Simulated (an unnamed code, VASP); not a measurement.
# CrTe in two plane-wave programs, part 2 of 3

Wanted: the spread between two codes on one cell, functional and k mesh. The cell is taken from a series of VASP runs on this material, whose earlier steps may have relaxed, scaled or displaced it; both programs get it as it stands.

VASP 6.6.1 and the unnamed code.

So far: Set-up; the unnamed code: relaxation of cell and atoms, PBEsol with D3(BJ).

## Step 3: VASP: relaxation of cell and atoms, PBEsol with D3(BJ)

Level of this step: PBEsol with D3(BJ), spin-polarised from a ferromagnetic start; plane waves and PAW (Te, Cr_pv) (VASP).

The same cell, functional, mesh and smearing now go to VASP, with its own data sets and cutoff.

Lines of VASP's logs that name or quote its potential files are left out.

Contents of INCAR:

```
SYSTEM = CrTe
PREC = Accurate
ENCUT = 450
EDIFF = 1E-06
NELM = 100
ISMEAR = 0
SIGMA = 0.05
LREAL = .FALSE.
ALGO = Normal
GGA = PS
IVDW = 12
NBANDS = 30
ISPIN = 2
MAGMOM = 0 0 3 3
LASPH = .TRUE.
LMAXMIX = 4
LORBIT = 11
LWAVE = .FALSE.
LCHARG = .FALSE.
KPAR = 8
IBRION = 2
NSW = 50
ISIF = 3
EDIFFG = -0.006
```

Contents of POSCAR:

```
CrTe
1.0
    3.9553551865      0.0000000000      0.0000000000
   -1.9776775933      3.4254380725      0.0000000000
    0.0000000000      0.0000000000      5.7536257428
Te Cr
2 2
Direct
    0.6666666667      0.3333333333      0.7500000000
    0.3333333333      0.6666666667      0.2500000000
    0.0000000000      0.0000000000      0.5000000000
    0.0000000000      0.0000000000      0.0000000000
```

Contents of KPOINTS:

```
Automatic mesh
0
Gamma
10 10 6
0 0 0
```

The projector-augmented-wave data sets are Te and Cr_pv (PBE family, release 64).

Run with:

```
$ mpirun -np 8 vasp_std
```

Numbers of over 12 decimals in the logs are rounded to 6 here.

Output:

```text
[banner, memory and clock lines left out]
running    8 mpi-ranks, on    1 nodes
 distrk:  each k-point on    1 cores,    8 groups
 distr:  one band on    1 cores,    1 groups

 POSCAR found type information on POSCAR TeCr
 POSCAR found :  2 types and       4 ions
|                                                                             |
|           W    W    AA    RRRRR   N    N  II  N    N   GGGG   !!!           |
|           W    W   A  A   R    R  NN   N  II  NN   N  G    G  !!!           |
|           W    W  A    A  R    R  N N  N  II  N N  N  G       !!!           |
|           W WW W  AAAAAA  RRRRR   N  N N  II  N  N N  G  GGG   !            |
|           WW  WW  A    A  R   R   N   NN  II  N   NN  G    G                |
|           W    W  A    A  R    R  N    N  II  N    N   GGGG   !!!           |
|                                                                             |
|     For optimal performance we recommend to set                             |
|       NCORE = 2 up to number-of-cores-per-socket                            |
|     NCORE specifies how many cores store one orbital (NPAR=cpu/NCORE).      |
|     This setting can greatly improve the performance of VASP for DFT.       |
|     The default, NCORE=1 might be grossly inefficient on modern             |
|     multi-core architectures or massively parallel machines. Do your        |
|     Unfortunately you need to use the default for GW and RPA                |
|     calculations (for HF NCORE is supported but not extensively tested      |
|     yet).                                                                   |
|                                                                             |

|                                                                             |
|               ----> ADVICE to this user running VASP <----                  |
|                                                                             |
|     You enforced a specific xc type in the INCAR file but a different       |
|     [... a line on the potential file left out ...]
|     I HOPE YOU KNOW WHAT YOU ARE DOING!                                     |
|                                                                             |

 LDA part: xc-table for (Slater+PW92), standard interpolation
 POSCAR, INCAR and KPOINTS ok, starting setup
 FFT: planning ... GRIDC
 FFT: planning ... GRID_SOFT
 FFT: planning ... GRID
 WAVECAR not read
 entering main loop
       N       E                     dE             d eps       ncg     rms          rms(c)
DAV:   1     0.308947093453E+03    0.30895E+03   -0.16959E+04  7232   0.106E+03
DAV:   2    -0.118930841220E+02   -0.32084E+03   -0.30628E+03  6996   0.324E+02
DAV:   3    -0.279343446081E+02   -0.16041E+02   -0.15700E+02  7998   0.794E+01
DAV:   4    -0.282785240656E+02   -0.34418E+00   -0.34354E+00  7934   0.108E+01
DAV:   5    -0.282916370535E+02   -0.13113E-01   -0.13109E-01  9390   0.206E+00    0.150E+01
DAV:   6    -0.279002943264E+02    0.39134E+00   -0.10818E+01  7422   0.304E+01    0.110E+01
DAV:   7    -0.272580261399E+02    0.64227E+00   -0.29335E+00  7350   0.176E+01    0.506E+00
DAV:   8    -0.272476054886E+02    0.10421E-01   -0.17966E-01  8024   0.214E+00    0.286E+00
DAV:   9    -0.272477395105E+02   -0.13402E-03   -0.29886E-02  8766   0.108E+00    0.976E-01
DAV:  10    -0.272485756297E+02   -0.83612E-03   -0.49450E-03  8296   0.491E-01    0.528E-01
DAV:  11    -0.272483789062E+02    0.19672E-03   -0.16340E-03  8024   0.217E-01    0.109E-01
DAV:  12    -0.272484432040E+02   -0.64298E-04   -0.18739E-04  7886   0.810E-02    0.368E-02
DAV:  13    -0.272484432873E+02   -0.83287E-07   -0.84728E-06  9010   0.213E-02
   1 F= -.29111551E+02 E0= -.29110023E+02  d E =-.291116E+02  mag=     6.1343
 curvature:   0.00 expect dE= 0.000E+00 dE for cont linesearch  0.000E+00
 trial: gam= 0.00000 g(F)=  0.168E-47 g(S)=  0.226E-03 ort = 0.000E+00 (trialstep = 0.100E+01)
 search vector abs. value=  0.226E-03
 bond charge predicted
       N       E                     dE             d eps       ncg     rms          rms(c)
DAV:   1    -0.272474845602E+02    0.95864E-03   -0.63438E-02  7104   0.244E+00    0.626E-01
DAV:   2    -0.272454296706E+02    0.20549E-02   -0.29103E-02  7448   0.168E+00    0.563E-01
DAV:   3    -0.272433355401E+02    0.20941E-02   -0.48709E-03  7378   0.714E-01    0.107E-01
DAV:   4    -0.272432261046E+02    0.10944E-03   -0.45149E-04  7346   0.786E-02    0.709E-02
DAV:   5    -0.272431873812E+02    0.38723E-04   -0.10436E-04  7668   0.793E-02    0.273E-02
DAV:   6    -0.272431854931E+02    0.18881E-05   -0.32575E-06  8244   0.117E-02    0.196E-02
DAV:   7    -0.272431835220E+02    0.19711E-05   -0.15658E-06  4948   0.955E-03    0.908E-03
DAV:   8    -0.272431823051E+02    0.12169E-05   -0.36107E-07  4338   0.477E-03    0.121E-03
DAV:   9    -0.272431822176E+02    0.87422E-07   -0.83870E-08  3918   0.176E-03
   2 F= -.29111617E+02 E0= -.29110082E+02  d E =-.657715E-04  mag=     6.1109
 trial-energy change:   -0.000066  1 .order   -0.000082   -0.000226    0.000063
 step:   0.7150(harm=  0.7831)  dis= 0.00000  next Energy=   -29.111627 (dE=-0.751E-04)
 bond charge predicted
       N       E                     dE             d eps       ncg     rms          rms(c)
DAV:   1    -0.272450618717E+02   -0.18796E-02   -0.51985E-03  7098   0.697E-01    0.180E-01
DAV:   2    -0.272448945295E+02    0.16734E-03   -0.24578E-03  7366   0.485E-01    0.165E-01
DAV:   3    -0.272447169459E+02    0.17758E-03   -0.40665E-04  7384   0.206E-01    0.304E-02
DAV:   4    -0.272447105725E+02    0.63735E-05   -0.37689E-05  7232   0.239E-02    0.208E-02
DAV:   5    -0.272447084756E+02    0.20968E-05   -0.93622E-06  7534   0.232E-02    0.773E-03
DAV:   6    -0.272447085193E+02   -0.43694E-07   -0.23712E-07  3840   0.333E-03
   3 F= -.29111623E+02 E0= -.29110087E+02  d E =-.715717E-04  mag=     6.1176
 curvature:  -0.35 expect dE=-0.124E-05 dE for cont linesearch -0.110E-05
 trial: gam=-0.10167 g(F)=  0.185E-47 g(S)=  0.350E-05 ort = 0.265E-04 (trialstep = 0.943E+00)
 search vector abs. value=  0.448E-06
 reached required accuracy - stopping structural energy minimisation
```

Hardware: 8 MPI ranks of Intel Xeon 6975P-C (Granite Rapids), shared host.

OUTCAR, selected parts (step 3):

```text
ion  position               nearest neighbor table
   1  0.667  0.333  0.750-   3 2.70   4 2.70   3 2.70   4 2.70   3 2.70   4 2.70   2 3.67   2 3.67
                             2 3.67   2 3.67   2 3.67   2 3.67
   2  0.333  0.667  0.250-   3 2.70   4 2.70   3 2.70   4 2.70   3 2.70   4 2.70   1 3.67   1 3.67
                             1 3.67   1 3.67   1 3.67   1 3.67
   3  0.000  0.000  0.500-   1 2.70   2 2.70   1 2.70   2 2.70   1 2.70   2 2.70   4 2.88   4 2.88

  LATTYP: Found a hexagonal cell.
 ALAT       =     3.9553551865
 C/A-ratio  =     1.4546419908

 Subroutine GETGRP returns: Found 24 space group operations
 (whereof 12 operations were pure point group operations)

The static configuration has the point symmetry D_3d.
 The point group associated with its full space group is D_6h.

 Found     56 irreducible k-points:

   k-points           NKPTS =     56   k-points in BZ     NKDIM =     56   number of bands    NBANDS=     30

   dimension x,y,z NGX =    28 NGY =   28 NGZ =   40
   dimension x,y,z NGXF=    56 NGYF=   56 NGZF=   80

   ENCUT  =  450.0 eV  33.07 Ry    5.75 a.u.   6.84  6.84  9.95*2*pi/ulx,y,z

   NELECT =      36.0000    total number of electrons

 k-points in reciprocal lattice and weights: Automatic mesh
   0.00000000  0.00000000  0.00000000       0.002
   0.10000000  0.00000000  0.00000000       0.010
   0.20000000  0.00000000  0.00000000       0.010
   0.30000000 -0.00000000  0.00000000       0.010
   0.40000000 -0.00000000  0.00000000       0.010
   0.50000000 -0.00000000  0.00000000       0.005
   0.10000000  0.10000000  0.00000000       0.010
   0.20000000  0.10000000  0.00000000       0.020
   0.30000000  0.10000000  0.00000000       0.020
[...]
0.40000000  0.20000000  0.50000000       0.010
   0.30000000  0.30000000  0.50000000       0.010

 Edisp (eV)   -1.86844

 average (electrostatic) potential at core
       1 -85.2331       2 -85.2331       3 -66.2839       4 -66.2839

 E-fermi :   9.8857

 spin component 1
 k-point     1 :       0.0000    0.0000    0.0000
  band No.  band energies     occupation
    ...
     16       7.8199      1.00000
     17       8.6415      1.00000
     18       8.6415      1.00000
     19       8.9230      1.00000
     20       8.9230      1.00000
     21      10.0218      0.00006
     22      10.4671      0.00000
     23      11.9482      0.00000
     24      12.2011      0.00000
     25      12.2011      0.00000
    ...

 k-point     2 :       0.1000    0.0000    0.0000
  band No.  band energies     occupation
    ...
     16       7.8709      1.00000
     17       8.4485      1.00000
     18       8.7373      1.00000
     19       8.8431      1.00000
     20       8.9210      1.00000
     21      10.3738      0.00000
     22      10.4322      0.00000
     23      11.2778      0.00000
     24      12.0662      0.00000
     25      12.9343      0.00000
    ...

 k-point     3 :       0.2000    0.0000    0.0000
  band No.  band energies     occupation
    ...
     16       8.0112      1.00000
     17       8.3133      1.00000
     18       8.7341      1.00000
     19       8.7521      1.00000
     20       8.9161      1.00000
     21      10.2286      0.00000
     22      10.5903      0.00000
     23      10.9630      0.00000
     24      12.0102      0.00000
     25      13.2189      0.00000
    ...

 k-point     4 :       0.3000   -0.0000    0.0000
  band No.  band energies     occupation
    ...
     17       8.2744      1.00000
     18       8.5138      1.00000
     19       8.6826      1.00000
     20       8.9112      1.00000
     21       9.7767      0.99897
     22      10.0610      0.00000
     23      11.2226      0.00000
     24      12.1893      0.00000
     25      13.2089      0.00000
     26      14.4760      0.00000
    ...

 k-point     5 :       0.4000   -0.0000    0.0000
  band No.  band energies     occupation
    ...
     18       8.3689      1.00000
     19       8.6316      1.00000
     20       8.9095      1.00000
     21       9.1475      1.00000
     22       9.8311      0.93878
     23      11.2151      0.00000
     24      12.4020      0.00000
     25      13.2187      0.00000
     26      13.9236      0.00000
     27      14.3391      0.00000
    ...

 k-point     6 :       0.5000   -0.0000    0.0000
  band No.  band energies     occupation
    ...
     18       8.4374      1.00000
     19       8.6022      1.00000
     20       8.8458      1.00000
     21       8.9100      1.00000
     22       9.7919      0.99601
     23      11.1946      0.00000
     24      12.4885      0.00000
     25      13.2668      0.00000
     26      13.6307      0.00000
     27      14.1328      0.00000
    ...

 Edisp (eV)   -1.86691

  Total      -0.00500    -0.00500    -0.01550     0.00000     0.00000     0.00000
  in kB      -0.10290    -0.10290    -0.31928     0.00000     0.00000     0.00000
  external pressure =       -0.18 kB  Pullay stress =        0.00 kB

  energy-cutoff  :      450.00
  volume of cell :       77.80
      direct lattice vectors                 reciprocal lattice vectors
     3.953054882  0.000000000  0.000000000     0.252968914  0.146051671  0.000000000
    -1.976527441  3.423445950 -0.000000000    -0.000000000  0.292103341  0.000000000
    -0.000000000 -0.000000000  5.748743485    -0.000000000  0.000000000  0.173951056

 POSITION                                       TOTAL-FORCE (eV/Angst)
 -----------------------------------------------------------------------------------
      1.97653      1.14115      4.31156        -0.000000     -0.000000      0.000000
     -0.00000      2.28230      1.43719         0.000000      0.000000     -0.000000
     -0.00000     -0.00000      2.87437         0.000000     -0.000000      0.000000
      0.00000      0.00000      0.00000        -0.000000     -0.000000      0.000000
 -----------------------------------------------------------------------------------
    total drift:                               -0.000000      0.000000      0.000000

  FREE ENERGIE OF THE ION-ELECTRON SYSTEM (eV)
  ---------------------------------------------------
  free  energy   TOTEN  =       -29.1116230211 eV

  energy  without entropy=      -29.1085503114  energy(sigma->0) =      -29.11008667

 reached required accuracy - stopping structural energy minimisation

 total charge
# of ion       s       p       d       tot
------------------------------------------
    1        1.344   2.056   0.086   3.486
    2        1.344   2.056   0.086   3.486
    3        0.260   6.232   4.278  10.769
    4        0.260   6.232   4.278  10.769
--------------------------------------------------
tot          3.206  16.576   8.728  28.511

 magnetization (x)
# of ion       s       p       d       tot
------------------------------------------
    1       -0.002  -0.106   0.024  -0.083
    2       -0.002  -0.106   0.024  -0.083
    3        0.035   0.035   2.837   2.907
    4        0.035   0.035   2.837   2.907
--------------------------------------------------
tot          0.067  -0.142   5.723   5.648

[... 6 further parts left out ...]
```

CONTCAR:

```
CrTe
   1.00000000000000
     3.9530548819543019    0.0000000000000336    0.0000000000000000
    -1.9765274410270928    3.4234459503269670   -0.0000000000000000
    -0.0000000000000000   -0.0000000000000000    5.7487434845101850
  Te              Cr
     2     2
Direct
     0.6666666667000030    0.3333333332999970    0.7500000000000000
     0.3333333332999970    0.6666666667000030    0.2500000000000000
     0.0000000000000000    0.0000000000000000    0.5000000000000000
     0.0000000000000000    0.0000000000000000    0.0000000000000000
```

The magnetic state follows from one typed start and may not be the lowest.

## Step 4: Comparison

Known differences besides the potentials themselves: both relaxations stop at a tolerance, which leaves soft axes loose, and VASP keeps its plane-wave basis; the data sets hold 60 valence electrons in the unnamed code (default PAW (the set named soft_2) files) and 36 in VASP; the cutoff is 420 eV in the unnamed code and 450 eV in VASP; the unnamed code makes its cores anew for this functional, VASP keeps those of its PBE data sets; the unnamed code adds a Pulay correction to the stress that steers its cell, VASP none; site moments are counted in spheres of each program's own size. Total energies have different zeros and are not compared.

Compared:

```tsv
quantity	unnamed code	VASP	difference
volume (Å³)	77.95	77.80	+0.20 %
edge a after relaxation, in the typed setting (Å)	3.955	3.953	+0.06 %
edge c after relaxation, in the typed setting (Å)	5.754	5.749	+0.09 %
total moment (μB)	6.13	6.12	+0.02
moment on Cr3 (μB)	2.85	2.91	-0.05
moment on Cr4 (μB)	2.85	2.91	-0.05
moment on Te1 (μB)	-0.06	-0.08	+0.02
moment on Te2 (μB)	-0.06	-0.08	+0.02
```

The walks stopped with 0.04 GPa left in the unnamed code and -0.02 GPa in VASP; each walk ends within a tolerance, so the volume difference is uncertain by about these residues over the bulk modulus, most in soft cells.

(Part 2 of 3 ends here.)

[Lines on the potential files, build, host, timing and source positions are cut from VASP's logs without a mark.]

[Logs are printed without paths, hosts, clocks, repeated set-up lines and the standing remarks that a program may print on its own settings, such as how far it seeks lower states.]

[Hosts, paths, dates, database ids (printed as entryN), source tags and the programs' standing remarks are cut or masked in the printed files.]
